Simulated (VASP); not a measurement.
# Rb2Te (Fm-3m): band edges, masses and strain, part 3 of 9

Wanted: where the band edges of Rb2Te lie, how heavy the carriers are and how strain moves the gap. The start is a computed cell from the Materials Project.

VASP 6.6.1, plane waves and PAW; the level of theory is named at each step.

So far, least gap on mesh and path (eV): step 3 (bands on a dense mesh, LDA) 1.66; step 5 (bands with spin-orbit coupling, LDA, spin-orbit coupling) 1.48.

**6. Effective masses with spin-orbit coupling**

Level of this step: LDA, spin-orbit coupling; plane waves and PAW (Rb_sv, Te) (VASP).

The masses are taken again with the coupling, at the edges of the step before.

INCAR reads:

```
SYSTEM = Rb2Te
PREC = Accurate
ENCUT = 400
EDIFF = 1E-08
NELM = 100
ISMEAR = 0
SIGMA = 0.02
LREAL = .FALSE.
ALGO = Normal
GGA = CA
LNONCOLLINEAR = .TRUE.
MAGMOM = 0 0 0 0 0 0 0 0 0
NBANDS = 36
GGA_COMPAT = .FALSE.
LASPH = .TRUE.
LSORBIT = .TRUE.
LORBIT = 11
LWAVE = .FALSE.
LCHARG = .FALSE.
KPAR = 4
```

POSCAR reads:

```
Rb2Te
1.0
    0.0000000000      4.2811040000      4.2811040000
    4.2811040000      0.0000000000      4.2811040000
    4.2811040000      4.2811040000      0.0000000000
Rb Te
2 1
Direct
    0.2500000000      0.2500000000      0.2500000000
    0.7500000000      0.7500000000      0.7500000000
    0.0000000000      0.0000000000      0.0000000000
```

KPOINTS reads:

```
Automatic mesh
0
Gamma
6 6 6
0 0 0
```

KPOINTS_OPT reads:

```
points round the band edges
26
Reciprocal
  0.5000000000   0.0000000000   0.5000000000 1
  0.0000000000   0.0000000000   0.0000000000 1
  0.5000000000  -0.0054508709   0.4945491291 1
  0.5000000000   0.0054508709   0.5054508709 1
  0.4945491291   0.0000000000   0.4945491291 1
  0.5054508709   0.0000000000   0.5054508709 1
  0.4945491291  -0.0054508709   0.5000000000 1
  0.5054508709   0.0054508709   0.5000000000 1
  0.5000000000  -0.0204407659   0.4795592341 1
  0.5000000000   0.0204407659   0.5204407659 1
  0.4795592341   0.0000000000   0.4795592341 1
  0.5204407659   0.0000000000   0.5204407659 1
  0.4795592341  -0.0204407659   0.5000000000 1
  0.5204407659   0.0204407659   0.5000000000 1
 -0.0000000000  -0.0054508709  -0.0054508709 1
  0.0000000000   0.0054508709   0.0054508709 1
 -0.0054508709   0.0000000000  -0.0054508709 1
  0.0054508709   0.0000000000   0.0054508709 1
 -0.0054508709  -0.0054508709   0.0000000000 1
  0.0054508709   0.0054508709   0.0000000000 1
 -0.0000000000  -0.0204407659  -0.0204407659 1
  0.0000000000   0.0204407659   0.0204407659 1
 -0.0204407659   0.0000000000  -0.0204407659 1
  0.0204407659   0.0000000000   0.0204407659 1
 -0.0204407659  -0.0204407659   0.0000000000 1
  0.0204407659   0.0204407659   0.0000000000 1
```

The projector-augmented-wave data sets are Rb_sv and Te (LDA family, release 64).

On the command line:

```console
$ mpirun -np 4 vasp_ncl
```

Output:

```text
[... set-up lines as in an earlier step ...]
 entering main loop
       N       E                     dE             d eps       ncg     rms          rms(c)
[... 12 cycles as in an earlier step ...]
DAV:  13    -0.907406601297E+01   -0.21513E-04   -0.29159E-05  1664   0.150E-02    0.278E-02
DAV:  14    -0.907407952644E+01   -0.13513E-04   -0.13327E-05  1244   0.167E-02    0.790E-03
DAV:  15    -0.907408029161E+01   -0.76517E-06   -0.37175E-06  1488   0.720E-03    0.376E-03
DAV:  16    -0.907408016603E+01    0.12558E-06   -0.73083E-07  1392   0.440E-03    0.104E-03
DAV:  17    -0.907408013407E+01    0.31959E-07   -0.64286E-08  1596   0.126E-03    0.600E-04
DAV:  18    -0.907408013934E+01   -0.52671E-08   -0.20333E-08  1104   0.646E-04
   1 F= -.90740801E+01 E0= -.90740801E+01  d E =-.131916E-15  mag=     0.0000    -0.0000     0.0000
 Start KPOINTS_OPT (optional k-point list driver)
k-point batch [1-16\26]
       N       E                     dE             ncg
DAV:   1    -0.186242381703E+04   -0.81733E+04     1152
DAV:   2    -0.390452886677E+04   -0.20421E+04     1404
DAV:   3    -0.410738986615E+04   -0.20286E+03     1644
DAV:   4    -0.411519712137E+04   -0.78073E+01     1808
DAV:   5    -0.411544090816E+04   -0.24379E+00     1596
DAV:   6    -0.411544534935E+04   -0.44412E-02     1784
DAV:   7    -0.411544544379E+04   -0.94444E-04     1692
DAV:   8    -0.411544544640E+04   -0.26085E-05     1848
DAV:   9    -0.411544544646E+04   -0.57764E-07     1476
DAV:  10    -0.411544544646E+04   -0.13879E-08     1152
k-point batch [17-26\26]
       N       E                     dE             ncg
DAV:   1     0.733931254492E+03   -0.13383E+04      720
DAV:   2    -0.525568866032E+03   -0.12595E+04      912
DAV:   3    -0.632586306566E+03   -0.10702E+03      928
DAV:   4    -0.637159662858E+03   -0.45734E+01     1208
DAV:   5    -0.637261709218E+03   -0.10205E+00     1072
DAV:   6    -0.637263827172E+03   -0.21180E-02     1144
DAV:   7    -0.637263878292E+03   -0.51120E-04     1088
DAV:   8    -0.637263880700E+03   -0.24081E-05     1176
DAV:   9    -0.637263880751E+03   -0.50721E-07      952
DAV:  10    -0.637263880754E+03   -0.27142E-08      744
```

It took 54 s on 4 MPI ranks of Intel Xeon 6975P-C (Granite Rapids), shared host; peak memory 1.8 GiB; 3.5 min of CPU time.

From OUTCAR (step 6):

```text
   NELECT =      24.0000    total number of electrons

 E-fermi :  -0.0265

 k-point     1 :       0.0000    0.0000    0.0000
  band No.  band energies     occupation
    ...
     20      -0.9486      1.00000
     21      -0.3302      1.00000
     22      -0.3302      1.00000
     23      -0.3302      1.00000
     24      -0.3302      1.00000
     25       1.3435      0.00000
     26       1.3435      0.00000
     27       3.9197      0.00000
     28       3.9197      0.00000
     29       3.9197      0.00000
    ...

  Total       -1.1961142     -1.1961142     -1.1961142      0.0000000      0.0000000      0.0000000
  in kB      -12.2119750    -12.2119750    -12.2119750      0.0000000      0.0000000      0.0000000
  external PRESSURE =     -12.2119750 kB  Pullay stress =       0.0000000 kB

 POSITION                                       TOTAL-FORCE (eV/Angst)
 -----------------------------------------------------------------------------------
      2.14055      2.14055      2.14055         0.000000      0.000000     -0.000000
      6.42166      6.42166      6.42166         0.000000      0.000000      0.000000
      0.00000      0.00000      0.00000        -0.000000     -0.000000     -0.000000
 -----------------------------------------------------------------------------------
    total drift:                                0.000000      0.000000      0.000000

  FREE ENERGIE OF THE ION-ELECTRON SYSTEM (eV)
  ---------------------------------------------------
  free  energy   TOTEN  =        -9.0740801393 eV

  energy  without entropy=       -9.0740801393  energy(sigma->0) =       -9.07408014

 Spin-Orbit-Coupling matrix elements
 Ion:    1  E_soc:     -0.0581848
 Ion:    2  E_soc:     -0.0581848
 Ion:    3  E_soc:     -0.2028666

 magnetization (x)
# of ion       s       p       d       tot
------------------------------------------
    1        0.000   0.000   0.000   0.000
    2       -0.000   0.000   0.000  -0.000
    3        0.000   0.000  -0.000   0.000
--------------------------------------------------
tot          0.000   0.000   0.000   0.000

 magnetization (y)
# of ion       s       p       d       tot
------------------------------------------
    1        0.000   0.000   0.000   0.000
    2        0.000   0.000   0.000   0.000
    3        0.000   0.000   0.000   0.000
--------------------------------------------------
tot          0.000   0.000   0.000   0.000

[... 10 parts as in an earlier step ...]

[... 8 further parts left out ...]
```

Numbers from this step:

| Item | Value |
| --- | --- |
| SCF cycles | 18 |
| Fermi energy | -0.0265 eV |
| pressure | -1.221 GPa |

The spin moment in the PAW sphere vanishes on all atoms.

On-site spin-orbit energy by atom:

| atom | on-site spin-orbit energy (eV) |
| --- | --- |
| Rb1 | -0.058 |
| Rb2 | -0.058 |
| Te3 | -0.203 |

Central differences; holes have negative curvature. Effective masses along the Cartesian axes:

| edge | band from the gap | direction | step (Å⁻¹) | mass (electron masses) |
| --- | --- | --- | --- | --- |
| VBM | -1 | x | 0.008 | -1.637 |
| VBM | -2 | x | 0.008 | -1.637 |
| VBM | -1 | y | 0.008 | -4.508 |
| VBM | -2 | y | 0.008 | -4.508 |
| VBM | -1 | z | 0.008 | -1.637 |
| VBM | -2 | z | 0.008 | -1.637 |
| VBM | -1 | x | 0.03 | -1.648 |
| VBM | -2 | x | 0.03 | -1.648 |
| VBM | -1 | y | 0.03 | -4.511 |
| VBM | -2 | y | 0.03 | -4.511 |
| VBM | -1 | z | 0.03 | -1.648 |
| VBM | -2 | z | 0.03 | -1.648 |
| CBM | 1 | x | 0.008 | 0.2764 |
| CBM | 2 | x | 0.008 | 0.2764 |
| CBM | 1 | y | 0.008 | 0.2764 |
| CBM | 2 | y | 0.008 | 0.2764 |
| CBM | 1 | z | 0.008 | 0.2764 |
| CBM | 2 | z | 0.008 | 0.2764 |
| CBM | 1 | x | 0.03 | 0.2776 |
| CBM | 2 | x | 0.03 | 0.2776 |
| CBM | 1 | y | 0.03 | 0.2776 |
| CBM | 2 | y | 0.03 | 0.2776 |
| CBM | 1 | z | 0.03 | 0.2776 |
| CBM | 2 | z | 0.03 | 0.2776 |

(Continued in part 4 of 9.)

[Lines on the potential files, build, host, timing and source positions are cut from VASP's logs without a mark.]

[Logs are printed without paths, hosts, clocks, repeated set-up lines and the standing remarks that a program may print on its own settings, such as how far it seeks lower states.]

[Hosts, paths, dates, database ids (printed as entryN), source tags and the programs' standing remarks are cut or masked in the printed files.]

[In band tables of VASP the shares of atoms and orbitals are scaled to a sum of 1 inside the atoms' spheres.]

[Gaps and slopes under strain along one axis are those of the sampled path and mesh points; where strain splits equal valleys, another of them can be the edge.]
